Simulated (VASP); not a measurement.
# YSi2Ru2 with LDA: from relaxation to properties

What structure and properties does LDA give YSi2Ru2, and how near are they to the measured ones? The steps: full relaxation (LDA), second relaxation, density, ELF and potential (LDA), band structure (LDA), density of states (LDA), band structure (LDA + SOC), vibrations at Γ (LDA) and a single point (LDA), changed input. The start is a cell from a database of measured crystal structures.

Method: LDA; plane waves and PAW (Y_sv, Si, Ru_pv), in the first sound run; inputs show where later runs differ, in VASP 6.6.1.

**Measured values to reproduce.**

“Revealing the intrinsic electronic structure and complex fermiology of YRu2Si2 using angle-resolved photoemission spectroscopy” (2023, arxiv:2304.07871) quotes from earlier work for YRu2Si2, ThCr2Si2-type body-centered tetragonal (bulk crystal): lattice constant a (a = b, conventional cell) 4.158 ± 0.0006 Å [Literature value from cited reference; measurement temperature not stated]; lattice constant c (c, conventional cell) 9.546 ± 0.002 Å [Literature value from cited reference; measurement temperature not stated].

This is a report of a sequence of runs, with most program output left out.

The database entry behind the starting cell has ideal inner coordinates that were not refined, so it need not match the best structure at ambient conditions.

**1. Starting point**

Before any relaxation, the start is as follows. The structure is tetragonal, space group I4/mmm (No. 139). The conventional cell has a = 4.156 Å, b = 4.156 Å, c = 9.537 Å, α = 90.00°, β = 90.00°, γ = 90.00°. Nearest to Y lie 8 Ru at 3.16 Å and 10 Si at 3.17 to 3.58 Å. Nearest to Si lie 1 Si at 2.38 Å and 4 Ru at 2.40 Å and 5 Y at 3.17 to 3.58 Å. Nearest to Ru lie 4 Si at 2.40 Å and 4 Ru at 2.94 Å and 4 Y at 3.16 Å. Farther neighbours are not listed.

As a file:

```cif
data_structure
_symmetry_space_group_name_H-M 'I4/mmm'
_symmetry_Int_Tables_number 139
_cell_length_a 4.1557
_cell_length_b 4.1557
_cell_length_c 9.5371
_cell_angle_alpha 90.000
_cell_angle_beta 90.000
_cell_angle_gamma 90.000
_cell_volume 164.70
loop_
_atom_site_label
_atom_site_type_symbol
_atom_site_symmetry_multiplicity
_atom_site_Wyckoff_symbol
_atom_site_fract_x
_atom_site_fract_y
_atom_site_fract_z
_atom_site_occupancy
Y1 Y 2 a 0.00000 0.00000 0.00000 1
Si1 Si 4 e 0.50000 0.50000 0.87500 1
Ru1 Ru 4 d 0.50000 0.00000 0.75000 1
```

**2. Full relaxation (LDA)**

The start need not lie at this functional's minimum. ISIF = 3 frees volume, shape and positions, and EDIFFG sets the threshold on forces and stress at which the search stops. LDA, the lowest rung, knows the local density alone.

INCAR reads:

```
SYSTEM = YSi2Ru2
PREC = Accurate
ENCUT = 400
EDIFF = 1E-06
NELM = 100
ISMEAR = 1
SIGMA = 0.2
LREAL = .FALSE.
ALGO = Normal
GGA = CA
NBANDS = 29
LASPH = .TRUE.
LORBIT = 11
LWAVE = .FALSE.
LCHARG = .FALSE.
KPAR = 4
IBRION = 2
NSW = 60
ISIF = 3
EDIFFG = -0.01
```

POSCAR reads:

```
YSi2Ru2
1.0
   -4.1557000000      0.0000000000      0.0000000000
    0.0000000000      4.1557000000      0.0000000000
    2.0778500000     -2.0778500000     -4.7685500000
Y Si Ru
1 2 2
Direct
    0.0000000000      0.0000000000      0.0000000000
    0.6250000000      0.6250000000      0.2500000000
    0.3750000000      0.3750000000      0.7500000000
    0.7500000000      0.2500000000      0.5000000000
    0.2500000000      0.7500000000      0.5000000000
```

KPOINTS reads:

```
Automatic mesh
0
Gamma
6 6 6
0 0 0
```

PAW data sets: Y_sv, Si and Ru_pv (LDA family, release 64).

Run with:

```bash
mpirun -np 4 vasp_std
```

The job ended after 95 s (4 MPI ranks of Intel Xeon Platinum 8259CL at 2.50GHz (Skylake/Cascade Lake), shared host; peak memory 0.84 GiB; 6.2 min of CPU time).

This run has no spin polarisation. Its electron count is odd, so without a moment it is a metal by construction. The k-mesh is coarse for a metal. The run keeps the 16 symmetry operations of its start, so it cannot find a distortion of lower symmetry.

Step by step:

| step | energy less that of the first step (eV) | largest force (eV/Å) | pressure (GPa) | volume (Å³) |
| --- | --- | --- | --- | --- |
| 1 | 0.0000 | 1.2830 | -7.68 | 82.35 |
| 2 | 0.2486 | 1.1377 | 20.05 | 73.29 |
| 3 | -0.1222 | 0.5019 | 0.79 | 78.86 |
| 4 | -0.1223 | 0.4805 | 1.03 | 78.78 |
| 5 | -0.1378 | 0.1081 | 0.17 | 79.44 |
| 6 | -0.1386 | 0.0141 | -0.05 | 79.63 |
| 7 | -0.1399 | 0.0102 | -0.07 | 79.62 |
| 8 | -0.1400 | 0.0074 | -0.08 | 79.62 |
| 9 | -0.1400 | 0.0085 | -0.07 | 79.62 |

| conventional cell, symmetrised | before | after | change |
| --- | --- | --- | --- |
| a (Å) | 4.156 | 4.110 | -1.1 % |
| b (Å) | 4.156 | 4.110 | -1.1 % |
| c (Å) | 9.537 | 9.427 | -1.2 % |
| volume (Å³/atom) | 16.47 | 15.92 | -3.3 % |

The atoms that moved most (Å, as changes of fractional coordinates times the final cell):

| atom | dx | dy | dz | length |
| --- | --- | --- | --- | --- |
| Si3 | 0.000 | 0.000 | 0.055 | 0.055 |
| Si2 | 0.000 | 0.000 | -0.055 | 0.055 |

The relaxed structure:

```cif
data_structure
_symmetry_space_group_name_H-M 'P 1'
_symmetry_Int_Tables_number 1
_cell_length_a 4.1099
_cell_length_b 4.1099
_cell_length_c 5.5375
_cell_angle_alpha 111.783
_cell_angle_beta 111.783
_cell_angle_gamma 90.000
_cell_volume 79.62
loop_
_atom_site_label
_atom_site_type_symbol
_atom_site_fract_x
_atom_site_fract_y
_atom_site_fract_z
_atom_site_occupancy
Y1 Y 0.00000 0.00000 0.00000 1
Si2 Si 0.63082 0.63082 0.26163 1
Si3 Si 0.36918 0.36918 0.73837 1
Ru4 Ru 0.75000 0.25000 0.50000 1
Ru5 Ru 0.25000 0.75000 0.50000 1
```

Numbers from this step:

```yaml
electrons: 47
bands: 29
irreducible_k_points: 30
symmetry_operations: 16
free_energy_toten: -44.96 eV
energy_at_zero_smearing: -44.97 eV
fermi_energy: 8.804 eV
pressure: -0.07020 GPa
metallic: yes
scf_cycles_over_all_ionic_steps: 76
```

It ends with a largest force of 0.009 eV/Å and a pressure of -0.07 GPa. The volume lies -3.3 % from that of the database's start, which holds the thermal and zero-point expansion of its experiment. LDA is known to overbind.

**3. Second relaxation**

The basis stayed that of the start cell while the cell moved. A rerun from the cell reached resets it; the error of the finite cutoff stays.

INCAR is that of step 2.

POSCAR reads:

```
YSi2Ru2
1.0
   -4.1098656804      0.0000000000      0.0000000000
    0.0000000000      4.1098656804      0.0000000000
    2.0549328402     -2.0549328402     -4.7136481550
Y Si Ru
1 2 2
Direct
    0.0000000000      0.0000000000      0.0000000000
    0.6308162971      0.6308162971      0.2616325941
    0.3691837029      0.3691837029      0.7383674059
    0.7500000000      0.2500000000      0.5000000000
    0.2500000000      0.7500000000      0.5000000000
```

KPOINTS is that of step 2.

Run with:

```bash
mpirun -np 4 vasp_std
```

The job ended after 34 s (4 MPI ranks; peak memory 0.77 GiB; 2.1 min of CPU time).

Little changed from the start: no atom moved by 0.005 Å and no cell edge by 0.1 %.

Numbers from this step:

```yaml
energy_at_zero_smearing: -44.96 eV
fermi_energy: 8.812 eV
pressure: -0.002094 GPa
scf_cycles_over_all_ionic_steps: 28
```

It ends with a largest force of 0.001 eV/Å and a pressure of 0.00 GPa. The volume moved by only 0.07 %, so the volume is settled.

**4. Density, ELF and potential (LDA)**

The relaxed cell gets a fresh self-consistent run, on a basis set for its own volume, to fix the density and to check the remaining stress.

Changes to INCAR since step 3:

```diff
@@ -14,7 +14,5 @@
 LWAVE = .FALSE.
-LCHARG = .FALSE.
-KPAR = 4
-IBRION = 2
-NSW = 60
-ISIF = 3
-EDIFFG = -0.01
+LCHARG = .TRUE.
+ISIF = 2
+LELF = .TRUE.
+LVHAR = .TRUE.
```

POSCAR reads:

```
YSi2Ru2
1.0
   -4.1088480977      0.0000000000      0.0000000000
    0.0000000000      4.1088480977      0.0000000000
    2.0544240489     -2.0544240489     -4.7128482149
Y Si Ru
1 2 2
Direct
    0.0000000000      0.0000000000      0.0000000000
    0.6308304285      0.6308304285      0.2616608569
    0.3691695715      0.3691695715      0.7383391431
    0.7500000000      0.2500000000      0.5000000000
    0.2500000000      0.7500000000      0.5000000000
```

KPOINTS is that of step 3.

Run with:

```bash
mpirun -np 4 vasp_std
```

Wall time 18 s (4 MPI ranks); peak memory 0.55 GiB.

This step gave:

```yaml
scf_cycles: 13
bands: 32
pressure: 8.17e-4 GPa
```

Valence electrons inside each PAW sphere by angular momentum. Sphere charges, by row:

| atom | s (e) | p (e) | d (e) | f (e) | tot (e) |
| --- | --- | --- | --- | --- | --- |
| Y1 | 2.195 | 6.392 | 0.993 | 0.046 | 9.627 |
| Si2 | 0.767 | 0.959 | 0 | 0 | 1.727 |
| Si3 | 0.767 | 0.959 | 0 | 0 | 1.727 |
| Ru4 | 0.373 | 6.3 | 6.255 | 0 | 12.93 |
| Ru5 | 0.373 | 6.3 | 6.255 | 0 | 12.93 |

Valence density in the ac plane of the conventional cell at fractional y = 0.000, with atoms of Y and Si and Ru within 0.2 Å of it. It is the smooth field of the valence electrons, not physical close to the nuclei.

Ten even steps from '0' (-0.1 e/Å³) to '9' (7.8 e/Å³), each cell a mean:
```
54200000000134
22100000000012
00000000000000
00000011100000
00001356420000
00002699841000
00002589731000
00001233210000
00000000000000
00000000000000
00000000000000
00000000000000
00000000000000
00000000000000
00000000000000
00000111100000
00001356421000
00002699841000
00001589731000
00000133210000
00000000000000
11000000000001
33100000000123
64210000000135
```
Columns run along a (4.1 Å), rows up along c (9.4 Å), edges of the conventional cell, whose origin can differ from the input's. Atoms in or near the plane, at fractional coordinates: Y at (0.00, 0.00), Si at (0.00, 0.37), Si at (0.00, 0.63), Ru at (0.50, 0.75), Ru at (0.50, 0.25).

ELF in the ac plane of the conventional cell at fractional y = 0.000, with atoms of Y and Si and Ru within 0.2 Å of it. It is the smooth field of the valence electrons, not physical close to the nuclei.

Ten even steps from '_' (0.04) to '@' (0.85), each cell a mean:
```
##%%##==..__..::..__::**%%%%
##**++::..::----::....--**##
::::....::--------::::....::
__....::::----------::::..__
::::::::--====--====::::::::
====----====..__::==----====
++**++======::..--====++**++
::++##**============++##**--
__--**##++--------==**##++..
::==**##**==------++**##++--
%%%%##**==----::--==++####%%
@@@@##++--::......::==**%%@@
@@@@##++==::::::::--==**%%@@
****##**++==------==**##****
..--**##**==------++####==..
..--####++--------==**##++::
==++**++======--======****==
++++++--====____::==--==++++
------::====::..--==--::----
....::::--========--::::::..
____..::::::------::::..____
++==::..::--------::....--==
####**--....::::::....++####
##%%%%++..__....____::**%%##
```
Columns run along a (4.1 Å), rows up along c (9.4 Å), edges of the conventional cell, whose origin can differ from the input's. Atoms in or near the plane, at fractional coordinates: Y at (0.00, 0.00), Si at (0.00, 0.37), Si at (0.00, 0.63), Ru at (0.50, 0.75), Ru at (0.50, 0.25).

Electrostatic potential energy in the ac plane of the conventional cell at fractional y = 0.000, with atoms of Y and Si and Ru within 0.2 Å of it. With pseudopotentials it is smooth inside the atoms' cores, unlike the true potential.

Ten even steps from '_' (-80 eV) to '@' (3 eV), each cell a mean:
```
**####%%@@@@@@@@@@@@%%####**
####%%%%@@@@@@@@@@@@@@%%####
%%%%@@@@@@@@@@@@@@@@@@@@%%%%
@@@@@@@@@@%%##**##%%@@@@@@@@
@@@@@@@@##++----==**%%@@@@@@
@@@@@@%%**--....::==##@@@@@@
##%%@@%%**--::::::==##@@%%##
..--##%%%%**====++##%%%%++::
____++%%@@@@%%%%%%@@@@##::__
__::**%%@@@@@@@@@@@@@@%%==__
++##%%@@@@@@@@@@@@@@@@@@%%**
@@@@@@@@@@@@@@@@@@@@@@@@@@@@
%%%%@@@@@@@@@@@@@@@@@@@@@@%%
--++##@@@@@@@@@@@@@@@@%%**--
____++%%@@@@@@@@@@@@@@##::__
__..++%%@@%%##**##%%@@##--__
==++%%%%##++----==**%%%%##==
%%@@@@%%**--....::==##@@@@@@
@@@@@@@@**--::::::==##@@@@@@
@@@@@@@@%%**====++##@@@@@@@@
@@@@@@@@@@@@%%%%%%@@@@@@@@@@
%%%%%%@@@@@@@@@@@@@@@@%%%%%%
######%%@@@@@@@@@@@@%%%%####
****##%%@@@@@@@@@@@@%%####**
```
Columns run along a (4.1 Å; values clipped at the 3rd and 97th percentile), rows up along c (9.4 Å), edges of the conventional cell, whose origin can differ from the input's. Atoms in or near the plane, at fractional coordinates: Y at (0.00, 0.00), Si at (0.00, 0.37), Si at (0.00, 0.63), Ru at (0.50, 0.75), Ru at (0.50, 0.25).

In this run the pressure is 0.00 GPa, small enough to go on.

**5. Band structure (LDA)**

The mesh alone shows little of the dispersion and can miss band extrema, so KPOINTS_OPT adds a path through the symmetry points after the self-consistent cycle.

INCAR reads:

```
SYSTEM = YSi2Ru2
PREC = Accurate
ENCUT = 400
EDIFF = 1E-06
NELM = 100
ISMEAR = 1
SIGMA = 0.2
LREAL = .FALSE.
ALGO = Normal
GGA = CA
NBANDS = 38
LASPH = .TRUE.
LORBIT = 11
LWAVE = .FALSE.
LCHARG = .FALSE.
KPAR = 4
```

POSCAR is that of step 4.

KPOINTS is that of step 4.

KPOINTS_OPT reads:

```
Line mode
16
Line-mode
Reciprocal
  0.00000000   0.00000000   0.00000000 GAMMA
 -0.50000000   0.50000000   0.00000000 X

 -0.50000000   0.50000000   0.00000000 X
 -0.40498695   0.59501305  -0.09501305 Y

 -0.40498695   0.59501305  -0.09501305 Y
  0.00000000   0.59501305  -0.29750653 S

  0.00000000   0.59501305  -0.29750653 S
  0.00000000   0.00000000   0.00000000 GAMMA

  0.00000000   0.00000000   0.00000000 GAMMA
  0.00000000   0.00000000   0.50000000 Z

  0.00000000   0.00000000   0.50000000 Z
  0.00000000   0.40498695   0.29750653 S1

  0.00000000   0.40498695   0.29750653 S1
  0.00000000   0.50000000   0.00000000 N

  0.00000000   0.50000000   0.00000000 N
 -0.50000000   0.50000000   0.25000000 P

 -0.50000000   0.50000000   0.25000000 P
 -0.40498695   0.40498695   0.50000000 Y1

 -0.40498695   0.40498695   0.50000000 Y1
  0.00000000   0.00000000   0.50000000 Z

 -0.50000000   0.50000000   0.00000000 X
 -0.50000000   0.50000000   0.25000000 P
```

Run with:

```bash
mpirun -np 4 vasp_std
```

It took 62 s on 4 MPI ranks; peak memory 0.9 GiB.

Spin-orbit coupling is off here; it would split degenerate levels. The cell is typed on its shortest vectors, so the axes of tensors and the coordinates of k-points follow the printed cell and not the standard setting.

This step gave:

| Item | Value |
| --- | --- |
| bands | 38 |
| pressure | -0.001350 GPa |

The electronic bands at the labelled points (eV, zero at the Fermi level; # counts the bands kept):

| point | #11 | #12 | #13 | #14 | #15 | #16 | #17 | #18 |
| --- | --- | --- | --- | --- | --- | --- | --- | --- |
| Γ | -0.51 | -0.40 | -0.40 | -0.26 | 0.04 | 1.53 | 3.06 | 3.35 |
| 0.53 of the way | -1.15 | -0.82 | -0.80 | -0.46 | -0.16 | 1.44 | 2.04 | 3.84 |
| X | -2.07 | -0.82 | -0.72 | -0.59 | -0.50 | 1.89 | 2.13 | 3.81 |
| 0.53 of the way | -2.05 | -1.03 | -0.72 | -0.68 | 0.00 | 1.90 | 2.15 | 3.85 |
| Y | -2.08 | -1.36 | -0.72 | -0.37 | 0.49 | 1.90 | 2.20 | 3.88 |
| 0.47 of the way | -1.92 | -1.55 | -0.89 | 0.31 | 1.50 | 2.03 | 2.65 | 3.74 |
| S | -1.61 | -1.53 | -1.50 | 1.12 | 1.29 | 2.15 | 3.35 | 3.42 |
| 0.53 of the way | -1.10 | -0.97 | -0.96 | 0.01 | 0.32 | 1.50 | 2.11 | 2.85 |
| Γ | -0.51 | -0.40 | -0.40 | -0.26 | 0.04 | 1.53 | 3.06 | 3.35 |
| 0.47 of the way | -0.07 | -0.07 | -0.06 | 0.19 | 1.40 | 1.53 | 2.80 | 3.99 |
| Z | -0.05 | 0.46 | 0.46 | 1.30 | 1.53 | 2.50 | 2.63 | 3.73 |
| 0.53 of the way | -0.88 | -0.69 | -0.33 | 1.43 | 2.05 | 2.80 | 3.08 | 3.37 |
| S1 | -1.61 | -1.53 | -1.50 | 1.12 | 1.29 | 2.15 | 3.35 | 3.42 |
| 0.53 of the way | -1.84 | -1.72 | -1.26 | 0.41 | 0.97 | 2.54 | 3.44 | 3.44 |
| N | -1.93 | -1.80 | -0.83 | -0.28 | 0.87 | 3.02 | 3.23 | 3.63 |
| 0.47 of the way | -1.71 | -1.27 | -1.11 | -0.27 | 0.74 | 2.27 | 2.39 | 3.54 |
| P | -2.03 | -0.70 | -0.70 | -0.68 | -0.62 | 2.03 | 2.03 | 3.45 |
| 0.53 of the way | -1.97 | -1.03 | -0.71 | -0.68 | -0.08 | 1.94 | 2.13 | 3.64 |
| Y1 | -2.08 | -1.36 | -0.72 | -0.37 | 0.49 | 1.90 | 2.20 | 3.88 |
| 0.53 of the way | -1.26 | -0.85 | -0.62 | 1.85 | 1.96 | 2.93 | 3.02 | 3.13 |
| Z | -0.05 | 0.46 | 0.46 | 1.30 | 1.53 | 2.50 | 2.63 | 3.73 |
| jump to X | -2.07 | -0.82 | -0.72 | -0.59 | -0.50 | 1.89 | 2.13 | 3.81 |
| 0.53 of the way | -2.05 | -0.79 | -0.70 | -0.60 | -0.58 | 1.95 | 2.10 | 3.59 |
| P | -2.03 | -0.70 | -0.70 | -0.68 | -0.62 | 2.03 | 2.03 | 3.45 |

Of the projections kept (Y, Si, Ru), the largest for each band there; the rest of the weight can lie on other orbitals:

| point | #11 | #12 | #13 | #14 | #15 | #16 | #17 | #18 |
| --- | --- | --- | --- | --- | --- | --- | --- | --- |
| Γ | Ru 0.74 | Ru 0.58 | Ru 0.58 | Ru 0.53 | Ru 0.79 | Ru 1.00 | Y 0.94 | Ru 0.56 |
| X | Ru 0.90 | Ru 0.67 | Ru 0.97 | Ru 1.00 | Y 0.57 | Ru 0.91 | Ru 0.89 | Y 0.99 |
| Y | Ru 0.89 | Ru 0.84 | Ru 0.97 | Ru 0.66 | Ru 0.63 | Ru 0.91 | Ru 0.81 | Y 0.96 |
| S | Ru 0.83 | Ru 0.97 | Ru 0.96 | Ru 0.57 | Ru 0.55 | Ru 0.53 | Y 0.66 | Y 0.60 |
| Γ | Ru 0.74 | Ru 0.58 | Ru 0.58 | Ru 0.53 | Ru 0.79 | Ru 1.00 | Y 0.94 | Ru 0.56 |
| Z | Ru 1.00 | Ru 0.77 | Ru 0.77 | Y 0.60 | Ru 1.00 | Y 1.00 | Ru 0.66 | Y 0.74 |

There is no gap at this level.

**6. Density of states (LDA)**

A density of states needs more k-points than a total energy; ISMEAR = -5 takes tetrahedra, and LORBIT projects the states on the PAW spheres. The mesh is finer than in the run before.

Changes to INCAR since step 5:

```diff
@@ -5,3 +5,3 @@
 NELM = 100
-ISMEAR = 1
+ISMEAR = -5
 SIGMA = 0.2
@@ -16 +16,2 @@
 KPAR = 4
+NEDOS = 2001
```

POSCAR is that of step 5.

KPOINTS reads:

```
Automatic mesh
0
Gamma
9 9 9
0 0 0
```

Run with:

```bash
mpirun -np 4 vasp_std
```

Run time: 39 s. Hardware: 4 MPI ranks; peak memory 1.1 GiB; 2.4 min of CPU time.

With tetrahedra the forces and stress of a metal are not exact derivatives of the energy.

Numbers from this step:

| Item | Value |
| --- | --- |
| SCF cycles | 14 |
| irreducible k-points | 75 |
| free energy (TOTEN) | -44.94 eV |
| Fermi energy | 8.806 eV |
| pressure | 0.1813 GPa |
| DOS at the Fermi level | 2.441 states/eV/cell |

The density of states has structure finer than the step of the table below, so its rows give means over 1 eV, whole bins alone (the curve runs from -12.0 to 5.12 eV). Peaks (eV: height): total -3.9: 5.88, -3.0: 9.28, -1.7: 6.61, -0.8: 5.51; Ru d -3.0: 4.92, -1.7: 4.15, -1.4: 3.96, -0.8: 3.90; Y d 2.7: 1.04, 3.6: 2.37, 4.4: 2.21; Si p -4.4: 0.535, -3.9: 0.778, -3.3: 0.743, -3.0: 0.793; Ru p -9.0: 0.145, -3.0: 0.280, -1.8: 0.174, -0.7: 0.14.

States under -12.0 eV and over 5.1 eV are left out. The density of states by energy, zero at the Fermi level; means over each step; 7 of 9 lines; values in states/eV/cell:

| energy (eV) | total | Ru d | Y d | Si p | Ru p | Y p | Ru s |
| --- | --- | --- | --- | --- | --- | --- | --- |
| -11 | 2.0e-4 | 0 | 0 | 0 | 0 | 0 | 2.8e-5 |
| -10 | 0.447 | 0.0103 | 1.0e-3 | 0.00227 | 0.00552 | 0.00731 | 0.0507 |
| -9 | 1.60 | 0.109 | 0.0228 | 0.0140 | 0.0412 | 0.0361 | 0.0664 |
| -8 | 0.820 | 0.113 | 0.0135 | 0.0239 | 0.0272 | 0.00877 | 0.0830 |
| -7 | 1.14 | 0.212 | 0.0150 | 0.0304 | 0.0572 | 0.00236 | 0.0534 |
| -6 | 0.0754 | 0.0241 | 0.00220 | 0.0117 | 2.6e-4 | 7.4e-4 | 0.00452 |
| -5 | 2.55 | 0.764 | 0.0547 | 0.351 | 0.0366 | 0.0467 | 0.220 |
| -4 | 3.59 | 1.66 | 0.110 | 0.444 | 0.0642 | 0.0794 | 0.0888 |
| -3 | 5.61 | 2.81 | 0.209 | 0.526 | 0.168 | 0.122 | 0.0723 |
| -2 | 4.90 | 2.90 | 0.188 | 0.279 | 0.132 | 0.124 | 0.0510 |
| -1 | 4.82 | 3.20 | 0.208 | 0.175 | 0.122 | 0.0812 | 0.0324 |
| 0 | 2.42 | 1.08 | 0.317 | 0.0927 | 0.103 | 0.0763 | 0.0237 |
| 1 | 1.73 | 0.660 | 0.325 | 0.0762 | 0.0656 | 0.0430 | 0.0158 |
| 2 | 3.14 | 1.51 | 0.617 | 0.162 | 0.0885 | 0.0401 | 0.0404 |
| 3 | 2.06 | 0.429 | 0.874 | 0.0757 | 0.0569 | 0.0194 | 0.0194 |
| 4 | 3.47 | 0.405 | 1.75 | 0.120 | 0.0728 | 0.0774 | 0.0637 |

Force by atom:

| atom | x (eV/Å) | y (eV/Å) | z (eV/Å) | size |
| --- | --- | --- | --- | --- |
| Y1 | 0.0000 | 0.0000 | 0.0000 | 0.0000 |
| Si2 | 0.0000 | 0.0000 | -0.0518 | 0.0518 |
| Si3 | 0.0000 | 0.0000 | 0.0518 | 0.0518 |
| Ru4 | 0.0000 | 0.0000 | 0.0000 | 0.0000 |
| Ru5 | 0.0000 | 0.0000 | 0.0000 | 0.0000 |

The finer mesh and the other smearing move the Fermi level by -0.01 eV from the 6×6×6 run, a small shift, which tests the Fermi level alone. Of the states within 0.3 eV of the Fermi level, the largest shares in the PAW spheres are Ru d 44 % and Y d 14 %. The rest lies in smaller channels or between the spheres.

(Part 1 of 2 ends here.)

[Lines on the potential files, build, host, timing and source positions are cut from VASP's logs without a mark.]

[Logs are printed without paths, hosts, clocks, repeated set-up lines and the standing remarks that a program may print on its own settings, such as how far it seeks lower states.]

[Hosts, paths, dates, database ids (printed as entryN), source tags and the programs' standing remarks are cut or masked in the printed files.]

[A measured line is paired with the nearest computed mode of its activity, which favours agreement.]

[In band tables of VASP the shares of atoms and orbitals are scaled to a sum of 1 inside the atoms' spheres.]
